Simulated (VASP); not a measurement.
Cost and result of VASP (PAW) for the bulk modulus of BP (zinc blende). Static lattice, third-order Birch-Murnaghan fit over five volumes. The cost counts the five points of the equation of state, each on the mesh and cut-off of its row, so the ratios hold those differences too. With PBE it took about 30 core-seconds. Costs are core time on shared hosts, one run each; read them as rough ratios.

Measured: 176 GPa at 0 K (as given by Tamar Goldzak et al., The Journal of Chemical Physics (2022), arXiv:2208.04865; 0 K, zero-point effect removed).

| level | k-mesh | cut-off (eV) | bulk modulus (GPa) | error (%) | cost over PBE |
|---|---|---|---|---|---|
| LDA | 10×10×10 | 520 | 175 | -0.8 | within a factor of 2 |
| PBE-D4 | 10×10×10 | 520 | 170 | -3.5 | within a factor of 2 |
| RPBE | 10×10×10 | 520 | 155 | -12.0 | within a factor of 2 |
| PBE | 10×10×10 | 520 | 162 | -8.4 | reference |
| rev-vdW-DF2 | 10×10×10 | 520 | 164 | -7.1 | about 2 times |
| optB88-vdW | 10×10×10 | 520 | 160 | -9.3 | about 3 times |
| revTPSS | 10×10×10 | 520 | 164 | -6.8 | about 7 times |
| r2SCAN+rVV10 | 10×10×10 | 520 | (withheld) | (withheld) | about 7 times |

Task: Some entries are withheld; supply them.

Result: 
- r2SCAN+rVV10, bulk modulus (GPa): 172
- r2SCAN+rVV10, error (%): -2.7

Left out are levels that failed, ran on another kind of processor or have no fit band path; at most nine are shown.

The compound is BP in the zinc blende structure.
